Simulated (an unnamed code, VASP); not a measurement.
# Cross-check of CeIn5Rh between VASP and the unnamed code, part 2 of 2

Aim: how closely do two programs agree when they are given the same cell, functional and k mesh?

VASP 6.6.1 and the unnamed code.

So far: Set-up; VASP: relaxation of cell and atoms, r2SCAN, DFT+U.

In doubt: a part-filled 4f shell, where there is one, can sit in one of many states, so energies may not be the lowest and differences between runs may mislead; derivatives with an open 4f shell can jump between states, which bears on forces and vibrations.

## 3. The unnamed code: relaxation of cell and atoms, r2SCAN, DFT+U

Level of this step: the unnamed code beside VASP: Kohn-Sham DFT, plane waves, r2SCAN, DFT+U (unnamed code).

The unnamed code runs on its default PAW (the set named soft_2) files.

The same cell, functional, mesh and smearing now go to the unnamed code, which takes its cutoff from its data sets.

input.yaml

```yaml
crystal:
  lattice:
    - [4.69550091, 0.0, 0.0]
    - [0.0, 4.69550091, 0.0]
    - [0.0, 0.0, 7.5362368]
  atoms:
    - { symbol: Ce, position: [0.0, 0.0, 0.0], spin: 1.0 }
    - { symbol: In, position: [0.5, 0.5, 0.0] }
    - { symbol: In, position: [0.5, 0.0, 0.69518255] }
    - { symbol: In, position: [0.0, 0.5, 0.30481745] }
    - { symbol: In, position: [0.5, 0.0, 0.30481745] }
    - { symbol: In, position: [0.0, 0.5, 0.69518255] }
    - { symbol: Rh, position: [0.0, 0.0, 0.5], spin: 0.6 }
hamiltonian:
  xc: r2scan
  pseudopotentials: { kind: paw }
  hubbard:
    sites:
      - { species: Ce, l: f, u_eff: 6.0 }
      - { species: Rh, l: d, u_eff: 4.0 }
magnetization:
  spin_polarized: true
kpoints:
  mp_grid: { grid: [5, 5, 3] }
scf:
  occupations: { method: methfessel_paxton, width: 0.2 }
relax:
  f_tol: 0.01
  max_steps: 60
  cell: { stress_tol: 0.05 }
output:
  forces: true
  stress: true
```

Launch:

```
$ dft run input.yaml --threads 4 --pin off --max-ram 9216MiB --backend cpu --events-out ev --progress --plain --runs-dir out
```

Numbers of over 12 decimals in the logs are rounded to 6 here.

The log of the run:

```text
Ce: projections on atomic orbitals take those of the free atom [Kr 4d10] 4f1 5s2 5p6 5d1 6s2, of charge +0.00 (hamiltonian.pseudopotentials.projection_atoms); the dataset's partial waves leave at most 1.4e-5 of an orbital's norm unspanned inside its sphere
In: projections on atomic orbitals take those of the free atom [Kr] 4d10 5s2 5p1, of charge +0.00 (hamiltonian.pseudopotentials.projection_atoms); the dataset's partial waves leave at most 3.8e-6 of an orbital's norm unspanned inside its sphere
Rh: projections on atomic orbitals take those of the free atom [Ar 3d10] 4s2 4p6 4d8 5s1, of charge +0.00 (hamiltonian.pseudopotentials.projection_atoms); the dataset's partial waves leave at most 8.9e-6 of an orbital's norm unspanned inside its sphere
Engine: dft, aarch64-unknown-linux-gnu
Pseudopotentials: kind: paw
Pseudopotential: Ce, paw, valence charge 12, recommended cutoff 500 eV (meta_gga), Ce.paw
Pseudopotential: In, paw, valence charge 13, recommended cutoff 500 eV (meta_gga), In.paw
Pseudopotential: Rh, paw, valence charge 17, recommended cutoff 500 eV (meta_gga), Rh.paw
Functional definition: r2SCAN
  parameter k0 = 0.174
  parameter k1 = 0.065
  parameter a1 = 4.9479
  exchange = r2scan_x(k0 = k0, k1 = k1, a1 = a1)
  correlation = r2scan_c
Crystal: 7 atoms, lattice volume = 166.157 Å³
Basis set: ecut = 500 eV, 4219 PW (Γ), exchange–correlation on 144×144×240 points (64 copies of the dense FFT grid, shifted against one another)
Bands: 58, of which v1, the nominal top of the filled ones, is band 47 counted from 1 (46 counted from 0)
Symmetry: 16 space group operations
Space group: P4/mmm (ITA 123), of the structure as read, at distance tolerance 5.5e-5 Å
Magnetic group: BNS 123.339 (UNI 999), of the structure as read, at distance tolerance 5.5e-5 Å
k-points: 12 of 75
Non-local potential: Ce, projectors of the file, l = 0: 3, l = 1: 2, l = 2: 2, l = 3: 3
Non-local potential: In, projectors of the file, l = 0: 2, l = 1: 2, l = 2: 2, l = 3: 2
Non-local potential: Rh, projectors of the file, l = 0: 3, l = 1: 2, l = 2: 2, l = 3: 1
PAW form: soft (Blöchl's): semilocal exchange-correlation on the pseudo side does not see the compensation charge
PAW frozen core: Ce, regenerated for the run's functional (the file was generated under x = pbe(κ = 0.804, μ = 0.219515), c = pbe(β = 0.066725))
PAW frozen core: In, regenerated for the run's functional (the file was generated under x = pbe(κ = 0.804, μ = 0.219515), c = pbe(β = 0.066725))
PAW frozen core: Rh, regenerated for the run's functional (the file was generated under x = pbe(κ = 0.804, μ = 0.219515), c = pbe(β = 0.066725))
PAW one-centre angular grid: Ce, 2702 points (default); XC on 160 Gauss nodes
PAW one-centre angular grid: In, 590 points (default); XC on 289 of its mesh's 2783 points in the sphere
PAW one-centre angular grid: Rh, 590 points (default); XC on 160 Gauss nodes
Initial density: superposition of atomic densities (chi_scale 0.1, normalization cell, long waves kept (reshape's long-wave potential 0.11 eV rms))
Starting moments: Σ|m| = 1.6 μB on 2 of 7 sites
Initial wavefunctions: pseudopotential atomic-orbital guess
Functional: x = r2scan, c = r2scan; τ floored in thin density (d = 2e-4 eV/Å³)
SCF iter   1: F=—  HF=-41070.091166 eV  |F-HF|=—  |Δ(HF+E_count)|=         —  Δρ=7.30e-2 (↑7.30e-2 ↓7.01e-2)  dr2=4.51e1  dr2_τ=2.31e-1  dr2_m=1.81e-1  M=0.711 μB ∫|m|=0.981 μB  β_m=0.30  ethr=3.10e-3  ⟨swp⟩=6.4  Hψ=5025  notcnv=0
preconditioner: auto → Kerker (q_TF=auto, 2.481 Å⁻¹)  [metal: Δε(μ)=0.031 eV  Ē_g=14.184 eV  σ=0.200 eV  W_gap=0.13  n_scr=36 (ndim 8)  ℏωp=26.4 eV  f_vac=0.000  D(μ)=3.28/eV (n_scr^D=16)]
spin=Collinear: Kerker preconditioning applied to the charge; magnetization (m = ρ↑ − ρ↓) channel mixes plain (no charge-response kernel on spin).
SCF iter   2: F=—  HF=-41064.537687 eV  |F-HF|=—  |Δ(HF+E_count)|=    5.55e0  S|Δr|=    0.00e0  Δρ=4.23e-2 (↑4.23e-2 ↓4.06e-2)  dr2=9.31e0  dr2_τ=1.49e-1  dr2_m=1.35e-1  M=0.426 μB ∫|m|=0.667 μB  β_m=0.30  ethr=3.10e-3  ⟨swp⟩=4.1  Hψ=3070  notcnv=0  defer=108  κ⁻¹=1.0e0(r=1)
SCF iter   3: F=—  HF=-41063.321562 eV  |F-HF|=—  |Δ(HF+E_count)|=    1.22e0  S|Δr|=    0.00e0  Δρ=2.63e-2 (↑2.25e-2 ↓2.63e-2)  dr2=4.30e0  dr2_τ=4.33e-2  dr2_m=7.50e-2  M=0.480 μB ∫|m|=0.652 μB  β_m=0.30  ethr=3.10e-3  ⟨swp⟩=5.2  Hψ=3621  notcnv=0  defer=39  κ⁻¹=5.0e-2(r=2)
SCF iter   4: F=—  HF=-41064.493902 eV  |F-HF|=—  |Δ(HF+E_count)|=    1.17e0  S|Δr|=    0.00e0  Δρ=1.66e-1 (↑1.66e-1 ↓1.19e-2)  dr2=6.87e1  dr2_τ=5.86e-2  dr2_m=1.10e1  M=3.313 μB ∫|m|=3.418 μB  β_m=0.30  ethr=3.10e-3  ⟨swp⟩=4.1  Hψ=3160  notcnv=0  defer=43  κ⁻¹=1.6e-3(r=3)
SCF iter   5: F=—  HF=-41140.600901 eV  |F-HF|=—  |Δ(HF+E_count)|=    7.61e1  S|Δr|=    0.00e0  Δρ=4.96e-1 (↑4.47e-1 ↓4.96e-1)  dr2=2.02e3  dr2_τ=3.05e0  dr2_m=1.20e0  M=1.589 μB ∫|m|=1.646 μB  β_m=0.30  ethr=3.10e-3  ⟨swp⟩=4.2  Hψ=3729  notcnv=0  defer=30  κ⁻¹=5.2e-5(r=4)
SCF iter   6: F=—  HF=-41152.327915 eV  |F-HF|=—  |Δ(HF+E_count)|=    1.17e1  S|Δr|=    0.00e0  Δρ=4.76e-1 (↑4.63e-1 ↓4.76e-1)  dr2=2.08e3  dr2_τ=6.54e-1  dr2_m=2.80e-1  M=2.024 μB ∫|m|=2.092 μB  β_m=0.44  ethr=3.10e-3  ⟨swp⟩=2.5  Hψ=2186  notcnv=0  defer=52
[...]
- { symbol: In, position: [0.500000, 0.500000, 0] }
    - { symbol: In, position: [0.500000, 0, 0.693488] }
    - { symbol: In, position: [0, 0.500000, 0.306512] }
    - { symbol: In, position: [0.500000, 0, 0.306512] }
    - { symbol: In, position: [0, 0.500000, 0.693488] }
    - { symbol: Rh, position: [0, 0, 0.5] }
--- Search for a lower minimum behind the relaxation: the rows below count on from the relaxation's ---
Stability of the state it starts from, as read at its close in the collinear treatment: not read, because cold or Methfessel-Paxton smearing, or corrected tetrahedra, fill the levels in a way that the test cannot read (fill_not_monotonic); its run was given moments
iter 1 solved again at ethr=3.79e-8 eV; its pass at ethr=3.10e-3 eV (dr2=3.56e-5 eV) is discarded
SCF iter   1: F=-41065.230260 eV  HF=-41065.230260 eV  |F-HF|=9.46e-11  |Δ(HF+E_count)|=         —  Δρ=2.75e-7 (↑2.27e-7 ↓2.75e-7)  dr2=1.89e-10  dr2_τ=1.96e-11  dr2_m=1.06e-11  M=1.008 μB ∫|m|=1.165 μB  β_m=1.20  ethr=3.79e-8  ⟨swp⟩=4.3  Hψ=10519  notcnv=0
eigensolver tolerance schedule: the retry pair's looser diagonalisation over-reported the residual by 188943.94 of it (diagonalisation noise at an unbounded share of the residual, at the tolerance the schedule requests for it); recorded, not acted on — ethr = c·dr2/N_el stays at c = 1.0e-1
spin=Collinear: Resta preconditioning applied to the charge; magnetization (m = ρ↑ − ρ↓) channel mixes plain (no charge-response kernel on spin).
SCF iter   2: F=-41065.230260 eV  HF=-41065.230260 eV  |F-HF|=1.09e-10  |Δ(HF+E_count)|=   2.44e-7  S|Δr|=    0.00e0  Δρ=1.47e-7 (↑1.22e-7 ↓1.47e-7)  dr2=5.64e-11  dr2_τ=1.06e-11  dr2_m=1.08e-11  M=1.008 μB ∫|m|=1.165 μB  ethr=1.00e-12  ⟨swp⟩=5.5  Hψ=5639  notcnv=0
SCF 1 converged in 2 iterations: F = -41065.230260 eV  dr2 = 5.64e-11
a single-point calculation of the run's input, under the relaxation's own `scf.mixing.negative_modes` where the relaxation goes by `scf.lower_state_search: light` itself or types `scf.max_iter`, was made at the relaxed geometry, from the density of the relaxation's final state, in 2 SCF iterations in all. It converged -0.0 meV from the relaxation's final energy, with moments (1.01, 0.00, 0.00, 0.00, 0.00, 0.00, -0.02 Bohr magnetons, atom by atom), which does not count as lower, and the relaxation's result stands. No further magnetic order was relaxed to its end, and one can end lower (see `relax.adjacent_minimum`). [rest of the remark cut]
SCF converged after 8 iterations
Stability not checked: this state was not tested for a lower state beside it, because cold or Methfessel-Paxton smearing, or corrected tetrahedra, fill the levels in a way that the test cannot read (fill_not_monotonic; see scf.lower_state_search)
Magnetization: 1.0082 μB (47.5041 up, 46.4959 down)
Absolute magnetization: 1.1464 μB (∫|ρ↑−ρ↓|, with the PAW one-centre terms)
Spin contamination: 0.0482 ħ² per cell (⟨S²⟩ above its minimum at these occupations)
Per-site moments (μB) at R_I (Å): [(1.010274, 1.359707), (-0.0041836, 1.359707), (-0.00359157, 1.139072), (-0.00359157, 1.139072), (-0.00359157, 1.139072), (-0.00359157, 1.139072), (-0.021467, 1.139072)]
Free energy (F): -41065.230260 eV
Harris-Foulkes:  -41065.230260 eV  (|F-HF|=1.53e-10)
Internal energy: -41065.238838 eV  (E = F + TS)
E sigma→0 (E₀):  -41065.232404 eV
Entropy (-TS):   0.008578 eV (1.225 meV/atom)
Fermi energy:    12.544121 eV
--- Per-component energies (eV) ---
  E_band       = -300.371841
  E_kinetic    = 2163.763695
  E_local      = -8392.150646  (includes V_loc(G=0)·N_el)
  E_nonlocal   = 2152.764425
  E_hartree    = 3319.149637
  E_xc         = -1443.575124
  E_vxc        = -1130.679367  (∫ρ·V_xc dr)
  E_hubbard    = 2.405819  (on-site DFT+U / exact-exchange correction)
  E_vhub       = -15.671858  (the Hubbard potential's part of the band-sum identity)
  E_paw        = -30021.979159  (= ΣΔE_a)
  E_vpaw       = -1790.931396  (= ΣTr[D̂ρ^β])
  E_aug_tail   = 0.000737  (compensation charges beyond the density's cutoff)
  E_vtau       = 74.233213  (kinetic-family band-sum trace: ∫τ·v_τ [+ j·A + Jᵃ·Aᵃ] dr)
  E_ewald      = -8850.158368
  E_core_change = 4.540146  (= ΣΔE_core)
  E_smearing   = 0.008578  (= −TS)
  E_closure    = -0.000000  (closes the sum)
  Σ components = -41065.230260   (vs F -41065.230260, Δ=0.00e0)
--- Forces (eV/Å), atoms counted from 1 ---
  atom   1  Ce     0.00000000    -0.00000000     0.00000000
  atom   2  In     0.00000000     0.00000000     0.00000000
  atom   3  In    -0.00000000     0.00000000     0.00261444
  atom   4  In     0.00000000     0.00000000    -0.00261444
  atom   5  In     0.00000000     0.00000000    -0.00261444
  atom   6  In     0.00000000     0.00000000     0.00261444
  atom   7  Rh    -0.00000000    -0.00000000     0.00000000
  max |Σ_I F_I| component: 2.17e-18 eV/Å
--- Stress (GPa, compression-positive) ---
        0.029441       0.000000      -0.000000
        0.000000       0.029441       0.000000
       -0.000000       0.000000       0.027724
  P = ⅓ Tr σ = 0.0289 GPa (0.289 kbar)
--- Band table (eV; the first three rows and the last of 24) ---
  k-point 0 ↑: bands = [... 43 lower, 10.9576, 10.9576, 12.1816, 12.9837, 12.9837, 13.8826, 14.0648, 14.3957, ... 7 higher]
  k-point 1 ↑: bands = [... 43 lower, 10.7880, 10.7880, 11.5480, 12.7296, 12.7877, 12.7877, 14.6562, 15.0118, ... 7 higher]
  k-point 2 ↑: bands = [... 43 lower, 11.2213, 11.2410, 11.2919, 12.8242, 13.1183, 13.2918, 13.6087, 14.2461, ... 7 higher]
  k-point 11 ↓: bands = [... 43 lower, 10.5019, 10.7815, 11.0519, 11.6104, 11.6982, 13.3280, 14.8009, 15.1992, ... 7 higher]
--- Relaxed structure (8 steps of the walk, 7 accepted, 2 SCFs on fresh bases) ---
  F+E_penalty+E_count = -41065.23026003 eV   max|allowed force component| = 2.614e-3 eV/Å   (the final SCF, on the basis selected at the relaxed cell)
  cell:  # Å, volume = 165.9404 Å³
    - [4.681359, 0, 0.0]
    - [0, 4.681359, 0.0]
    - [0.0, 0.0, 7.571957]
  atoms:
    - { symbol: Ce, position: [0, 0, 0] }
    - { symbol: In, position: [0.500000, 0.500000, 0] }
    - { symbol: In, position: [0.500000, 0, 0.693488] }
    - { symbol: In, position: [0, 0.500000, 0.306512] }
    - { symbol: In, position: [0.500000, 0, 0.306512] }
    - { symbol: In, position: [0, 0.500000, 0.693488] }
    - { symbol: Rh, position: [0, 0, 0.5] }
```

Run time: 5 min. Hardware: 4 threads of Arm Neoverse V2, shared host; peak memory 1.7 GiB.

## 4. Side by side

Known differences besides the PAW data sets themselves: U acts on the PAW sphere in VASP and on atomic orbitals in the unnamed code, so only states and trends compare; VASP keeps PBE cores, the unnamed code makes them for the functional; both relaxations stop at a tolerance, which leaves soft axes loose, and VASP keeps its plane-wave basis; the data sets hold 94 valence electrons in the unnamed code (default PAW (the set named soft_2) files) and 92 in VASP; the cutoff is 500 eV in the unnamed code and 400 eV in VASP; the unnamed code adds a Pulay correction to the stress that steers its cell, VASP none; site moments are counted in spheres of each program's own size. Total energies have different zeros and are not compared.

Both answers:

```csv
quantity,unnamed code,VASP,difference
volume (Å³),165.94,165.36,+0.35 %
"edge a after relaxation, in the typed setting (Å)",4.681,4.676,+0.13 %
"edge c after relaxation, in the typed setting (Å)",7.572,7.564,+0.10 %
total moment (μB),1.01,1.01,0.00
moment on Ce1 (μB),1.01,1.00,+0.01
```

The walks stopped with 0.03 GPa left in the unnamed code and 0.01 GPa in VASP; each walk ends within a tolerance, so the volume difference is uncertain by about these residues over the bulk modulus, most in soft cells.

## 5. Summary of results

| Item | Value |
| --- | --- |
| difference in moment on Ce1 (relaxation of cell and atoms, r2SCAN, DFT+U) | 0.011 μB |

What this shows: The difference in moment on Ce1 is 0.011 μB (relaxation of cell and atoms, r2SCAN, DFT+U). How closely two codes agree says nothing of how well the functional describes the real material.

[Lines on the potential files, build, host, timing and source positions are cut from VASP's logs without a mark.]

[Logs are printed without paths, hosts, clocks, repeated set-up lines and the standing remarks that a program may print on its own settings, such as how far it seeks lower states.]

[Hosts, paths, dates, database ids (printed as entryN), source tags and the programs' standing remarks are cut or masked in the printed files.]
